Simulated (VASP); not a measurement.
# SnSeS (P3m1) in VASP: a series of runs

SnSeS is run at these levels: PBEsol; tasks: single point.

All numbers are computed with VASP 6.6.1; they aren't measurements. Logs are shortened: lines on timing, memory, paths and dates and some standing lists are left out, and cuts for length are marked.

### 1 The cell of the first run

The structure is trigonal, space group P3m1 (No. 156). Conventional cell: a = 3.760 Å, b = 3.760 Å, c = 6.873 Å, α = 90.00°, β = 90.00°, γ = 120.00°. Sn (site symmetry 3m) has 3 S at 2.67 Å and 3 Se at 2.77 Å within 3.5 Å. Se (site symmetry 3m) has 3 Sn at 2.77 Å within 3.6 Å. S (site symmetry 3m) has 3 Sn at 2.67 Å within 3.5 Å.

### 2 Single point, PBEsol (strain +0.000 along x and y, +0.080 along z)

INCAR reads:

```
ALGO = Normal
EDIFF = 1E-6
ENCUT = 500
GGA = PS
GGA_COMPAT = F
ISIF = 2
ISMEAR = 0
LASPH = T
LCHARG = F
LREAL = F
LWAVE = F
NBANDS = 20
NELM = 120
PREC = Accurate
SIGMA = 0.05
```

KPOINTS reads:

```
k-points
0
Gamma
  9 9 4
```

POSCAR reads:

```
SnSeS
1.0
    3.7602027100      0.0000000000      0.0000000000
   -1.8801013550      3.2564310702      0.0000000000
    0.0000000000      0.0000000000      6.8731470108
Sn Se S
1 1 1
Direct
    0.3333333333      0.6666666667      0.0076460600
    0.0000000000      0.0000000000      0.7577104000
    0.6666666667      0.3333333333      0.2346445400
```

Potentials or basis: VASP PAW PBE potentials, release 64 (Sn_d, Se, S).

Run with:

```console
$ cat potpaw_PBE.64/Sn_d/POTCAR potpaw_PBE.64/Se/POTCAR potpaw_PBE.64/S/POTCAR > POTCAR
$ mpirun -np 1 vasp_std > vasp.out
```

OUTCAR:

```text
EDIFF = 1E-6
   ENCUT = 500
   GGA = PS
   ISIF = 2
   ISMEAR = 0
   LASPH = T
   LREAL = F
   NELM = 120
   PREC = Accurate

 ion  position               nearest neighbor table
   1  0.333  0.667  0.008-   3 2.67   3 2.67   3 2.67   2 2.77   2 2.77   2 2.77
   2  0.000  0.000  0.758-   1 2.77   1 2.77   1 2.77
   3  0.667  0.333  0.235-   1 2.67   1 2.67   1 2.67

  LATTYP: Found a hexagonal cell.
 ALAT       =     3.7602027100
 C/A-ratio  =     1.8278660862

  Lattice vectors:

 A1 = (   3.7602027100,   0.0000000000,   0.0000000000)
 A2 = (  -1.8801013550,   3.2564310702,   0.0000000000)
 A3 = (   0.0000000000,   0.0000000000,   6.8731470108)

Analysis of symmetry for initial positions (statically):
=====================================================================
 Subroutine PRICEL returns:
 Original cell was already a primitive cell.

 Routine SETGRP: Setting up the symmetry group for a
 hexagonal supercell.

 Subroutine GETGRP returns: Found  6 space group operations
 (whereof  6 operations were pure point group operations)
 out of a pool of 24 trial point group operations.

The static configuration has the point symmetry C_3v.

Analysis of symmetry for dynamics (positions and initial velocities):
=====================================================================
 Subroutine PRICEL returns:
 Original cell was already a primitive cell.

 Routine SETGRP: Setting up the symmetry group for a
 hexagonal supercell.

 Subroutine GETGRP returns: Found  6 space group operations
 (whereof  6 operations were pure point group operations)
 out of a pool of 24 trial point group operations.

The dynamic configuration has the point symmetry C_3v.

 Subroutine INISYM returns: Found  6 space group operations
 (whereof  6 operations are pure point group operations),
 and found     1 'primitive' translations

----------------------------------------------------------------------------------------

                                     Primitive cell

  volume of cell :      84.1606

  direct lattice vectors                    reciprocal lattice vectors
     3.760202710  0.000000000  0.000000000     0.265943109  0.153542326  0.000000000
    -1.880101355  3.256431070  0.000000000     0.000000000  0.307084651  0.000000000
     0.000000000  0.000000000  6.873147011     0.000000000  0.000000000  0.145493760

  length of vectors
[... 81 lines left out ...]
   LASPH  =      T    aspherical Exc in radial PAW
   ENCUT  =  500.0 eV  36.75 Ry    6.06 a.u.   6.86  6.86 12.53*2*pi/ulx,y,z
   NELM   =    120;   NELMIN=  2; NELMDL= -5     # of ELM steps
   EDIFF  = 0.1E-05   stopping-criterion for ELM
   LREAL  =      F    real-space projection
   EDIFFG = 0.1E-04   stopping-criterion for IOM
   NSW    =      0    number of steps for IOM
   IBRION =     -1    ionic relax: 0-MD 1-quasi-New 2-CG
   NFREE  =      0    steps in history (QN), initial steepest desc. (CG)
   ISIF   =      2    stress and relaxation
   ISYM   =      2    0-nonsym 1-usesym 2-fastsym
   POTIM  = 0.5000    time-step for ionic-motion
   TEBEG  =    0.0;   TEEND  =   0.0 temperature during run
   PSTRESS=    0.0 pullay stress
   NELECT =      26.0000    total number of electrons
   NUPDOWN=      -1.0000    fix difference up-down
   EMIN   =  10.00;   EMAX   =-10.00  energy-range for DOS
   EFERMI =   0.00;   METHOD = LEGACY
   ISMEAR =     0;   SIGMA  =   0.05  broadening in eV -4-tet -1-fermi 0-gaus
   EFERMI_NEDOS =   21; number of points for ismear=-14 and -15
   IALGO  =     38    algorithm
   IMIX   =      4    mixing-type and parameters
     AMIX     =   0.40;   BMIX     =  1.00
     AMIX_MAG =   1.60;   BMIX_MAG =  1.00
  volume/ion in A,a.u.               =      28.05       189.31
  Fermi-wavevector in a.u.,A,eV,Ry     =   1.106699  2.091359 16.664193  1.224784
  Thomas-Fermi vector in A             =   2.243204
   LORBIT       =      0    0 simple, 1 ext, 2 COOP (PROOUT), +10 PAW based schemes
   GGA     = PS    functional components
   LHFCALC =     F    Hartree Fock is set to
   AEXX    =    0.0000 exact exchange contribution
   IVDW    =     0    specifies the selected vdW correction
   LEPSILON=     F    determine dielectric tensor
   LRPA    =     F    only Hartree local field effects (RPA)
 non-spin polarized calculation
 Gauss-broadening in eV      SIGMA  =   0.05
  energy-cutoff  :      500.00
  volume of cell :       84.16
 maximum number of plane-waves:      2166
   NGX = 13   NGY = 13   NGZ = 25

 number of electron      26.0000005 magnetization

 Free energy of the ion-electron system (eV)
  ---------------------------------------------------
  ext. energy  EPLUGINS =         0.00000000
  ---------------------------------------------------
  free energy    TOTEN  =       -13.43363589 eV

  energy without entropy =      -13.43363589  energy(sigma->0) =      -13.43363589

 E-fermi :   3.3676     XC(G=0):  -8.9557

 val. band max:        3.1483268348   @ k =   0.0000   0.0000   0.5000
 cond. band min:       3.5750594489   @ k =   0.4444  -0.0000   0.5000
 fundamental gap:      0.4267326142
 Fermi energy:         3.3675783628

 k-point     1 :       0.0000    0.0000    0.0000
  band No.  band energies     occupation
      1     -18.1154      2.00000
      2     -18.1154      2.00000
      3     -18.0737      2.00000
      4     -18.0595      2.00000
      5     -18.0595      2.00000
      6     -10.3842      2.00000
[... 541 lines left out ...]
     19      10.8285      0.00000
     20      11.5875      0.00000

 [... further k-points ...]

------------------------ aborting loop because EDIFF is reached ----------------------------------------

  FORCE on cell =-STRESS in cart. coord.  units (eV):
  Direction    XX          YY          ZZ          XY          YZ          ZX
  --------------------------------------------------------------------------------------
  -------------------------------------------------------------------------------------
  Total       -1.7672098     -1.7672098     -3.7482897     -0.0000000      0.0000000      0.0000000
  in kB      -33.6426287    -33.6426287    -71.3567315     -0.0000000      0.0000000      0.0000000
  external PRESSURE =     -46.2139963 kB  Pullay stress =       0.0000000 kB

 VOLUME and BASIS-vectors are now :
 -----------------------------------------------------------------------------
  energy-cutoff  :      500.00
  volume of cell :       84.16
      direct lattice vectors                 reciprocal lattice vectors
     3.760202710  0.000000000  0.000000000     0.265943109  0.153542326  0.000000000
    -1.880101355  3.256431070  0.000000000     0.000000000  0.307084651  0.000000000
     0.000000000  0.000000000  6.873147011     0.000000000  0.000000000  0.145493760

 POSITION                                       TOTAL-FORCE (eV/Angst)
 -----------------------------------------------------------------------------------
     -0.00000      2.17095      0.05255        -0.000000      0.000000     -0.085615
      0.00000      0.00000      5.20785         0.000000     -0.000000      1.092163
      1.88010      1.08548      1.61275         0.000000     -0.000000     -1.006548
 -----------------------------------------------------------------------------------
    total drift:                                0.000000     -0.000000     -0.000484

  FREE ENERGIE OF THE ION-ELECTRON SYSTEM (eV)
  ---------------------------------------------------
  free  energy   TOTEN  =       -13.4336358910 eV

  energy  without entropy=      -13.4336358910  energy(sigma->0) =      -13.43363589
```

Wall time 52 s (1 thread of Intel Xeon 8481C, shared host); peak memory 0.24 GiB.

What came out:

- Free energy: -13.4336 eV
- Pressure: -4.6 GPa
- Largest force: 1.092 eV/Å
- Band gap on the k mesh: 0.43 eV (least direct gap 0.92 eV)

Forces in eV/Å, atoms in the order of the input:
```
Sn   0.000  0.000 -0.086
Se   0.000  0.000  1.092
S    0.000  0.000 -1.007
```

Levels at points of the mesh, in eV from the valence-band top:
```
           k point  band 11  band 12  band 13  band 14  band 15  band 16
(0.00, 0.00, 0.00)    -0.92    -0.02    -0.02     0.89     3.20     4.65
(0.00, 0.00, 0.50)    -0.93     0.00     0.00     1.89     3.12     4.57
```

Caveat: the cell differs from its parent crystal (strain +0.000 along x and y, +0.080 along z); the cell stands under tension; semilocal functionals underestimate gaps, and a narrow one can read as zero; the PAW data sets were made with another functional, which shifts forces and pressure a little; spin-orbit coupling is left out, which moves the levels of the heavy elements; this functional lacks dispersion, which binds layers or chains, so the pressure and a relaxed spacing across them are unreliable. A k mesh can miss the band edges.

### 3 Single point, PBEsol (strain +0.080 along x and y, +0.000 along z)

INCAR reads:

```
ALGO     = Normal         # electronic algorithm
EDIFF    = 1E-6           # SCF threshold, eV
ENCUT    = 500            # plane-wave cutoff, eV
GGA      = PS             # functional
GGA_COMPAT= False        
ISIF     = 2              # what is computed and relaxed
ISMEAR   = 0              # smearing method
LASPH    = True           # aspherical terms in the spheres
LCHARG   = False          # write CHGCAR
LREAL    = False          # projectors in reciprocal space
LWAVE    = False          # write WAVECAR
NBANDS   = 20             # bands
NELM     = 120            # most SCF steps
PREC     = Accurate       # precision mode
SIGMA    = 0.05           # smearing width, eV
```

KPOINTS is that of step 2.

POSCAR reads:

```
SnSeS
1.0
    4.0610189268      0.0000000000      0.0000000000
   -2.0305094634      3.5169455558      0.0000000000
    0.0000000000      0.0000000000      6.3640250100
Sn Se S
1 1 1
Direct
    0.3333333333      0.6666666667      0.0076460600
    0.0000000000      0.0000000000      0.7577104000
    0.6666666667      0.3333333333      0.2346445400
```

Potentials or basis: VASP PAW PBE potentials, release 64 (Sn_d, Se, S).

Run with:

```console
$ cat potpaw_PBE.64/Sn_d/POTCAR potpaw_PBE.64/Se/POTCAR potpaw_PBE.64/S/POTCAR > POTCAR
$ mpirun -np 1 vasp_std > vasp.out
```

OUTCAR:

```text
EDIFF = 1E-6
   ENCUT = 500
   GGA = PS
   ISIF = 2
   ISMEAR = 0
   LASPH = True
   LREAL = False
   NELM = 120
   PREC = Accurate

 ion  position               nearest neighbor table
   1  0.333  0.667  0.008-   3 2.75   3 2.75   3 2.75   2 2.83   2 2.83   2 2.83
   2  0.000  0.000  0.758-   1 2.83   1 2.83   1 2.83
   3  0.667  0.333  0.235-   1 2.75   1 2.75   1 2.75

  LATTYP: Found a hexagonal cell.
 ALAT       =     4.0610189268
 C/A-ratio  =     1.5671005540

  Lattice vectors:

 A1 = (   4.0610189268,   0.0000000000,   0.0000000000)
 A2 = (  -2.0305094634,   3.5169455558,   0.0000000000)
 A3 = (   0.0000000000,   0.0000000000,   6.3640250100)

Analysis of symmetry for initial positions (statically):
=====================================================================
 Subroutine PRICEL returns:
 Original cell was already a primitive cell.

 Routine SETGRP: Setting up the symmetry group for a
 hexagonal supercell.

 Subroutine GETGRP returns: Found  6 space group operations
[... 163 lines left out ...]
  ---------------------------------------------------
  free energy    TOTEN  =       -13.10439070 eV

  energy without entropy =      -13.10439069  energy(sigma->0) =      -13.10439069

 E-fermi :   2.4067     XC(G=0):  -8.6696

 val. band max:        2.2364162367   @ k =   0.1111   0.0000   0.0000
 cond. band min:       2.5633283225   @ k =   0.0000   0.0000   0.0000
 fundamental gap:      0.3269120858
 Fermi energy:         2.4066732943

 k-point     1 :       0.0000    0.0000    0.0000
  band No.  band energies     occupation
      1     -18.8058      2.00000
      2     -18.8018      2.00000
      3     -18.8018      2.00000
      4     -18.7836      2.00000
      5     -18.7835      2.00000
      6     -10.5205      2.00000
[... 541 lines left out ...]
     19       9.8357      0.00000
     20      10.7404      0.00000

 [... further k-points ...]

------------------------ aborting loop because EDIFF is reached ----------------------------------------

  FORCE on cell =-STRESS in cart. coord.  units (eV):
  Direction    XX          YY          ZZ          XY          YZ          ZX
  --------------------------------------------------------------------------------------
  -------------------------------------------------------------------------------------
  Total       -5.3111347     -5.3111347     -2.5371399      0.0000000      0.0000000      0.0000000
  in kB      -93.6192932    -93.6192932    -44.7221275      0.0000000      0.0000000      0.0000000
  external PRESSURE =     -77.3202380 kB  Pullay stress =       0.0000000 kB

 VOLUME and BASIS-vectors are now :
 -----------------------------------------------------------------------------
  energy-cutoff  :      500.00
  volume of cell :       90.89
      direct lattice vectors                 reciprocal lattice vectors
     4.061018927  0.000000000  0.000000000     0.246243620  0.142168820  0.000000000
    -2.030509463  3.516945556  0.000000000     0.000000000  0.284337640  0.000000000
     0.000000000  0.000000000  6.364025010     0.000000000  0.000000000  0.157133261

 POSITION                                       TOTAL-FORCE (eV/Angst)
 -----------------------------------------------------------------------------------
     -0.00000      2.34463      0.04866        -0.000000      0.000000     -0.065199
      0.00000      0.00000      4.82209         0.000000     -0.000000      0.698253
      2.03051      1.17232      1.49328         0.000000     -0.000000     -0.633054
 -----------------------------------------------------------------------------------
    total drift:                               -0.000000     -0.000000     -0.000297

  FREE ENERGIE OF THE ION-ELECTRON SYSTEM (eV)
  ---------------------------------------------------
  free  energy   TOTEN  =       -13.1043906952 eV

  energy  without entropy=      -13.1043906853  energy(sigma->0) =      -13.10439069
```

stdout:

```text
POSCAR found type information on POSCAR SnSeS
 POSCAR found :  3 types and       3 ions
 scaLAPACK will be used
 -----------------------------------------------------------------------------
|                                                                             |
|                                                                             |
|     You enforced a specific xc type in the INCAR file but a different       |
|     I HOPE YOU KNOW WHAT YOU ARE DOING!                                     |
|                                                                             |
 -----------------------------------------------------------------------------

 LDA part: xc-table for (Slater+PW92), standard interpolation
 POSCAR, INCAR and KPOINTS ok, starting setup
 FFT: planning ... GRIDC
 FFT: planning ... GRID_SOFT
 FFT: planning ... GRID
 WAVECAR not read
 entering main loop
```

It took 79 s on 1 thread of Intel Xeon 8481C, shared host; peak memory 0.24 GiB.

What came out:

```
Free energy            : -13.1044 eV
Pressure               : -7.7 GPa
Largest force          : 0.698 eV/Å
Band gap on the k mesh : 0.33 eV (least direct gap 0.34 eV)
```

Forces on the atoms (eV/Å):
```
Sn   0.000  0.000 -0.065
Se   0.000  0.000  0.698
S    0.000  0.000 -0.633
```

Stress tensor (GPa, compression positive):
```
-9.36  0.00  0.00
 0.00 -9.36  0.00
 0.00  0.00 -4.47
```

Levels at points of the mesh, in eV from the valence-band top:
```
           k point  band 11  band 12  band 13  band 14  band 15  band 16
(0.00, 0.00, 0.00)    -0.40    -0.40    -0.01     0.33     2.57     4.21
(0.00, 0.00, 0.50)    -1.04    -0.35    -0.35     1.31     2.49     4.04
```

Caveat: the cell differs from its parent crystal (strain +0.080 along x and y, +0.000 along z); the cell stands under tension; semilocal functionals underestimate gaps, and a narrow one can read as zero; the PAW data sets were made with another functional, which shifts forces and pressure a little; spin-orbit coupling is left out, which moves the levels of the heavy elements; this functional lacks dispersion, which binds layers or chains, so the pressure and a relaxed spacing across them are unreliable. A k mesh can miss the band edges.

(Part 1 of 2 ends here.)
